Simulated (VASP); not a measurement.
# CdB2H8 (P1) in VASP: notebook, part 2 of 2

VASP 6.6.1. Earlier steps stand in the parts before.

## Step 3: Single point, LDA

Input file INCAR:

```
SYSTEM = CdB2H8
  ALGO = Normal
  EDIFF = 1E-7
  ENCUT = 520
  GGA = CA
  ISIF = 2
  ISMEAR = -1
  LASPH = .True.
  LCHARG = .False.
  LREAL = Auto
  LWAVE = .False.
  NBANDS = 43
  NELM = 100
  PREC = Accurate
  SIGMA = 0.05
```

Input file KPOINTS:

```
k-points
0
Gamma
  2 2 2
  0 0 0
```

Input file POSCAR:

```
CdB2H8
1.0
    5.9234150000      0.0000000000      0.0000000000
    0.0000000000      5.9234150000      0.0000000000
    0.0000000000      0.0000000000      6.2339020000
Cd B H
2 4 16
Direct
    0.5003701412      0.4879617585      0.4996870339
    0.0122902076     -0.0005908754      0.9876318235
    0.2254611571      0.7414979366      0.7401624215
    0.7169850500      0.2412797347      0.7990661387
    0.7784360880      0.7636642038      0.2999565922
    0.2648303386      0.2705365064      0.2339626128
    0.0341525961      0.7197706053      0.8017610800
    0.8496281284      0.3881038219      0.8302825421
    0.5574993479      0.7841084915      0.3084424490
    0.4597516804      0.2097607546      0.3436210579
    0.3108004420      0.9108765805      0.8098779865
    0.6772782255      0.1160816860      0.9406788878
    0.8848780644      0.6223943452      0.4280625522
    0.2623993085      0.4735443996      0.2563402505
    0.3628481206      0.6263110047      0.8500454451
    0.5264024216      0.3164221990      0.8250851553
    0.8306188238      0.9285521950      0.3846868302
    0.0949621122      0.1784612424      0.2977589317
    0.2372955466      0.7619928707      0.5526715049
    0.7477780976      0.1321872602      0.6214085496
    0.8501177108      0.6612570620      0.1345064456
    0.2995906922      0.2569632551      0.0501611992
```

Potentials or basis: VASP PAW LDA potentials, release 64 (Cd, B, H).

The run is started by

```bash
cat potpaw_LDA.64/Cd/POTCAR potpaw_LDA.64/B/POTCAR potpaw_LDA.64/H/POTCAR > POTCAR
mpirun -np 1 vasp_std > vasp.out
```

OUTCAR:

```text
SYSTEM = CdB2H8
   EDIFF = 1E-7
   ENCUT = 520
   GGA = CA
   ISIF = 2
   ISMEAR = -1
   LASPH = .True.
   LREAL = Auto
   NELM = 100
   PREC = Accurate

 ion  position               nearest neighbor table
   1  0.500  0.488  0.500-  10 1.93  14 2.07   9 2.15  16 2.27  19 2.27   6 2.52   5 2.63   3 2.67
                             4 2.70
   2  0.012  0.999  0.988-   7 2.03  12 2.12  11 2.15  18 2.26  22 2.32   3 2.51   4 2.55   6 2.68
                             5 2.77
   3  0.225  0.741  0.740-  19 1.18   7 1.20  11 1.20  15 1.26   2 2.51   1 2.67
   4  0.717  0.241  0.799-  12 1.18   8 1.19  16 1.22  20 1.30   2 2.55   1 2.70
   5  0.778  0.764  0.300-  17 1.15  21 1.27   9 1.32  13 1.32   1 2.63   2 2.77
   6  0.265  0.271  0.234-  22 1.17  14 1.21  18 1.21  10 1.39   1 2.52   2 2.68
   7  0.034  0.720  0.802-   3 1.20   2 2.03
   8  0.850  0.388  0.830-   4 1.19
   9  0.557  0.784  0.308-   5 1.32   1 2.15
  10  0.460  0.210  0.344-   6 1.39   1 1.93
  11  0.311  0.911  0.810-   3 1.20   2 2.15
  12  0.677  0.116  0.941-   4 1.18   2 2.12
  13  0.885  0.622  0.428-   5 1.32
  14  0.262  0.474  0.256-   6 1.21   1 2.07
  15  0.363  0.626  0.850-   3 1.26
  16  0.526  0.316  0.825-   4 1.22   1 2.27
  17  0.831  0.929  0.385-   5 1.15
[... 224 lines left out ...]
      3     -10.5082      2.00000
      4     -10.2270      2.00000
      5     -10.0046      2.00000
      6      -9.8965      2.00000
[... 317 lines left out ...]
     37       5.6849      0.00000
     38       5.8860      0.00000
 [bands above 38 left out]

------------------------ aborting loop because EDIFF is reached ----------------------------------------

  FORCE on cell =-STRESS in cart. coord.  units (eV):
  Direction    XX          YY          ZZ          XY          YZ          ZX
  --------------------------------------------------------------------------------------
  -------------------------------------------------------------------------------------
  Total       -6.5716287     -0.9385581     -3.5015789      2.6878714      0.2184581     -1.4883806
  in kB      -48.1370315     -6.8749169    -25.6489864     19.6885971      1.6002008    -10.9023540
  external PRESSURE =     -26.8869783 kB  Pullay stress =       0.0000000 kB

 VOLUME and BASIS-vectors are now :
 -----------------------------------------------------------------------------
  energy-cutoff  :      520.00
  volume of cell :      218.73
      direct lattice vectors                 reciprocal lattice vectors
     5.923415000  0.000000000  0.000000000     0.168821533  0.000000000  0.000000000
     0.000000000  5.923415000  0.000000000     0.000000000  0.168821533  0.000000000
     0.000000000  0.000000000  6.233902000     0.000000000  0.000000000  0.160413173

 POSITION                                       TOTAL-FORCE (eV/Angst)
 -----------------------------------------------------------------------------------
      2.96390      2.89040      3.11500         0.508208      0.451178      0.427597
      0.07280      5.91991      6.15680        -0.430317      0.207301      0.184301
      1.33550      4.39220      4.61410         1.053743     -0.171646      1.667518
      4.24700      1.42920      4.98130         0.570792     -0.218891     -2.358516
      4.61100      4.52350      1.86990        -0.659857     -2.704698      0.156597
      1.56870      1.60250      1.45850         1.330675     -0.108806      1.678557
[... 14 lines left out ...]
      5.03560      3.91690      0.83850        -0.261186      0.955399      0.130006
      1.77460      1.52210      0.31270         0.549486     -0.235493     -1.294203
 -----------------------------------------------------------------------------------
    total drift:                               -0.002551     -0.000629      0.001099

  FREE ENERGIE OF THE ION-ELECTRON SYSTEM (eV)
  ---------------------------------------------------
  free  energy   TOTEN  =       -86.2164833679 eV

  energy  without entropy=      -86.2164833679  energy(sigma->0) =      -86.21648337
```

Run time: 52 s. Hardware: 1 thread of Intel Xeon 6975P-C (Granite Rapids), shared host; peak memory 0.28 GiB.

Results:

```yaml
Free_energy: -86.2165 eV
Pressure: -2.7 GPa
Largest_force: 2.788 eV/Å
Band_gap_on_the_k_mesh: 2.58 eV, indirect (least direct gap 2.61 eV)
```

Forces on the atoms (eV/Å):
```
Cd   0.508  0.451  0.428
Cd  -0.430  0.207  0.184
B    1.054 -0.172  1.668
B    0.571 -0.219 -2.359
B   -0.660 -2.705  0.157
B    1.331 -0.109  1.679
H   -0.698 -0.796 -0.097
H    0.592  0.434  0.204
H    0.953 -0.402 -0.218
H   -1.293 -0.543 -1.006
H    0.365  1.193  0.110
H   -0.063 -1.162  1.246
H   -1.082  0.457 -0.321
H   -0.908  0.583 -0.227
H   -0.655 -0.154 -0.684
H   -0.193  0.157 -0.251
H    0.708  1.433  0.189
H   -0.180 -0.081  0.483
H   -0.028  0.059 -0.996
H   -0.179  0.648  0.975
H   -0.261  0.955  0.130
H    0.549 -0.235 -1.294
```

Caveat: the k points lie up to 0.53 Å⁻¹ apart; forces of over 1 eV/Å act on the atoms, so gaps and moduli don't describe the material at rest. A k mesh can miss the band edges.

## Step 4: Single point, LDA

Input file INCAR:

```
SYSTEM = CdB2H8
PREC = Accurate
ENCUT = 520
EDIFF = 1E-6
ISMEAR = -1
SIGMA = 0.05
LREAL = Auto
LASPH = .TRUE.
NELM = 100
ALGO = Normal
ISIF = 2
LWAVE = .FALSE.
LCHARG = .TRUE.
GGA = CA
LELF = .TRUE.
LVHAR = .TRUE.
NBANDS = 43
```

Input file KPOINTS:

```
Automatic mesh
0
G
  2 2 2
  0 0 0
```

Input file POSCAR:

```
CdB2H8
1.0
    5.9234150000      0.0000000000      0.0000000000
    0.0000000000      5.9234150000      0.0000000000
    0.0000000000      0.0000000000      6.2339020000
Cd B H
2 4 16
Direct
    0.5008259593      0.4816478332      0.4959975309
    0.0213221596     -0.0037309559      0.9807340571
    0.2517466698      0.7452288925      0.7349489934
    0.7053701285      0.2557815044      0.8003334027
    0.7420550476      0.7693534895      0.2661414953
    0.2294284631      0.2672782508      0.2633021822
    0.0629029031      0.6994444927      0.8145620512
    0.7704508295      0.4485925771      0.8654932336
    0.5316358891      0.7075141620      0.2601099600
    0.4238602225      0.2308972105      0.3176662065
    0.3331692951      0.9105051731      0.8508956349
    0.7167149356      0.0840224769      0.9295301723
    0.8437869033      0.7159552387      0.4623107646
    0.2164460873      0.4642929796      0.3119875802
    0.4131231730      0.6353936032      0.7628127616
    0.5097397363      0.2024339000      0.8002211135
    0.7050324855      0.9868125060      0.3088274407
    0.1196775846      0.1331833073      0.3684690584
    0.2142176430      0.8112887583      0.5412340457
    0.7964831098      0.2341892304      0.6302793980
    0.8735839039      0.6682125092      0.1191228223
    0.2441328187      0.2850382761      0.0687049620
```

The run is started by

```bash
cat potpaw_LDA.64/Cd/POTCAR potpaw_LDA.64/B/POTCAR potpaw_LDA.64/H/POTCAR > POTCAR
mpirun -np 1 vasp_std > vasp.out
```

Wall time 52 s (1 thread of Intel Xeon 6975P-C (Granite Rapids), shared host); peak memory 0.28 GiB.

The run converged. Its results:

```yaml
Free_energy: -85.8538 eV
Pressure: -4.4 GPa
Largest_force: 3.257 eV/Å
Band_gap_on_the_k_mesh: 2.48 eV, indirect (least direct gap 2.57 eV)
```

Forces on the atoms (eV/Å):
```
Cd   0.671  0.297  0.219
Cd  -0.092  0.240  0.373
B   -1.678  2.685 -0.766
B    1.048  0.953  0.577
B    0.494  0.175  2.109
B    0.363  0.082  0.492
H    0.381 -0.980 -0.340
H   -0.598 -1.058  0.228
H    0.785  0.188 -0.573
H    0.923 -1.200 -0.340
H   -0.135 -0.162 -0.657
H    0.261  0.395 -0.253
H   -0.982  0.106 -1.618
H   -1.393  0.596 -0.033
H    0.878 -1.230  0.786
H   -0.729  0.356 -0.161
H    0.612 -1.622 -0.768
H   -0.319  0.121 -0.282
H    0.343 -0.192  1.251
H    0.301 -0.521 -0.776
H   -1.019  1.066  0.975
H   -0.115 -0.293 -0.444
```

Stress tensor (GPa, compression positive):
```
-2.94 -1.14  0.16
-1.14 -4.51 -0.02
 0.16 -0.02 -5.65
```

Levels at points of the mesh, in eV from the valence-band top:
| k point | band 24 | band 25 | band 26 | band 27 | band 28 | band 29 |
| --- | --- | --- | --- | --- | --- | --- |
| (0.00, 0.00, 0.00) | -0.53 | -0.24 | -0.09 | 2.48 | 4.40 | 4.62 |
| (0.50, 0.00, 0.00) | -0.81 | -0.57 | -0.30 | 3.83 | 4.20 | 5.63 |
| (0.00, 0.50, 0.00) | -0.81 | -0.53 | -0.28 | 3.93 | 4.32 | 5.06 |
| (0.50, 0.50, 0.00) | -0.63 | -0.59 | 0.00 | 3.99 | 4.41 | 5.81 |
| (0.00, 0.00, 0.50) | -0.84 | -0.69 | -0.41 | 3.75 | 4.18 | 5.26 |
| (0.50, 0.00, 0.50) | -0.69 | -0.55 | -0.41 | 4.12 | 4.28 | 5.98 |
| (0.00, 0.50, 0.50) | -0.59 | -0.46 | -0.19 | 3.79 | 4.30 | 5.59 |
| (0.50, 0.50, 0.50) | -0.44 | -0.37 | -0.03 | 2.67 | 5.19 | 5.73 |

Caveat: the k points lie up to 0.53 Å⁻¹ apart; forces of over 1 eV/Å act on the atoms, so gaps and moduli don't describe the material at rest. A hybrid or GW would open this gap; LDA tends to underestimate it.

## Step 5: Single point, LDA

Input file INCAR:

```
ALGO = Normal ; EDIFF = 1E-6
ENCUT = 520 ; GGA = CA
ISIF = 2 ; ISMEAR = -1
LASPH = T ; LCHARG = T
LELF = T ; LREAL = Auto
LVHAR = T ; LWAVE = F
NBANDS = 43 ; NELM = 100
PREC = Accurate ; SIGMA = 0.05
```

Input file KPOINTS:

```
k-points
0
Gamma
  2 2 2
```

Input file POSCAR:

```
CdB2H8
1.0
    5.9234150000      0.0000000000      0.0000000000
    0.0000000000      5.9234150000      0.0000000000
    0.0000000000      0.0000000000      6.2339020000
Cd B H
2 4 16
Direct
    0.5019570636      0.4839100418      0.4954842088
    0.0206975199     -0.0041023632      0.9834771224
    0.2420225495      0.7532816796      0.7359916790
    0.7221341068      0.2579424200      0.7854951842
    0.7306933585      0.7641875506      0.2776591611
    0.2245664030      0.2530128313      0.2504691283
    0.0460882785      0.7126969831      0.7786776244
    0.7945585444      0.3948060367      0.8983458514
    0.5560306006      0.7058090645      0.1834324633
    0.4129712337      0.2141669966      0.3157572897
    0.3121341321      0.9461602809      0.8156047368
    0.6923371062      0.0579226679      0.8502700235
    0.7904392990      0.6245552608      0.4559904856
    0.1732108927      0.4323012992      0.3345256310
    0.4054080290      0.6552132511      0.8229997841
    0.5117487125      0.2822864851      0.7486803610
    0.7062311184      0.9254796431      0.3751262051
    0.1281693077      0.0896779982      0.3226229735
    0.2535361780      0.7911483494      0.5530404552
    0.8439388427      0.2565749656      0.6229805987
    0.9257328754      0.7132034477      0.1810262657
    0.2649822780      0.3047735133      0.0674056153
```

The run is started by

```bash
cat potpaw_LDA.64/Cd/POTCAR potpaw_LDA.64/B/POTCAR potpaw_LDA.64/H/POTCAR > POTCAR
mpirun -np 1 vasp_std > vasp.out
```

Run time: 56 s. Hardware: 1 thread of Intel Xeon 6975P-C (Granite Rapids), shared host; peak memory 0.27 GiB.

Results (log left out):

| Property | Result |
| --- | --- |
| Free energy | -86.7136 eV |
| Pressure | -2.7 GPa |
| Largest force | 2.839 eV/Å |
| Band gap on the k mesh | 2.75 eV, indirect (least direct gap 2.87 eV) |

Forces on the atoms (eV/Å):
```
Cd  -0.079  0.048 -0.052
Cd  -0.323  0.316  0.260
B    1.128  1.079  1.726
B    0.054 -1.086 -1.417
B    1.022 -2.633  0.293
B    0.599  0.856  0.486
H   -0.237 -0.781  0.132
H    0.233  0.911  1.169
H    0.347 -0.002 -0.117
H    0.998 -0.700 -0.062
H   -0.315 -0.323 -0.404
H    0.356 -0.009  0.215
H   -0.317  0.692 -1.171
H   -0.858  0.146  0.068
H   -0.757 -0.321 -0.168
H    0.336 -0.114  0.282
H    0.030  1.769  0.502
H   -0.522 -0.205 -0.112
H    0.068  0.306 -1.428
H   -0.339 -0.184  0.119
H   -1.193  0.473  0.335
H   -0.231 -0.241 -0.656
```

Stress tensor (GPa, compression positive):
```
-4.95  0.09 -0.49
 0.09 -0.86  0.71
-0.49  0.71 -2.43
```

Levels at points of the mesh, in eV from the valence-band top:
```tsv
k point	band 22	band 23	band 24	band 25	band 26	band 27	band 28	band 29	band 30	band 31
(0.00, 0.00, 0.00)	-1.09	-0.92	-0.42	-0.22	-0.12	2.75	4.85	5.05	5.58	6.36
(0.50, 0.00, 0.00)	-1.23	-0.98	-0.81	-0.57	-0.24	4.41	4.64	6.11	6.14	6.65
(0.00, 0.50, 0.00)	-1.17	-1.11	-0.82	-0.49	-0.34	4.10	4.69	5.99	6.38	6.67
(0.50, 0.50, 0.00)	-1.09	-0.90	-0.79	-0.43	0.00	4.43	4.81	6.45	6.63	7.17
(0.00, 0.00, 0.50)	-1.15	-1.00	-0.81	-0.69	-0.31	4.14	4.67	5.87	6.17	6.78
(0.50, 0.00, 0.50)	-1.23	-0.92	-0.76	-0.69	-0.26	4.28	4.96	6.58	6.67	6.86
(0.00, 0.50, 0.50)	-1.35	-0.89	-0.66	-0.36	-0.12	4.26	4.72	5.78	6.28	6.83
(0.50, 0.50, 0.50)	-0.83	-0.52	-0.34	-0.18	-0.06	2.95	5.68	5.98	6.18	6.98
```

Caveat: the k points lie up to 0.53 Å⁻¹ apart; forces of over 1 eV/Å act on the atoms, so gaps and moduli don't describe the material at rest.
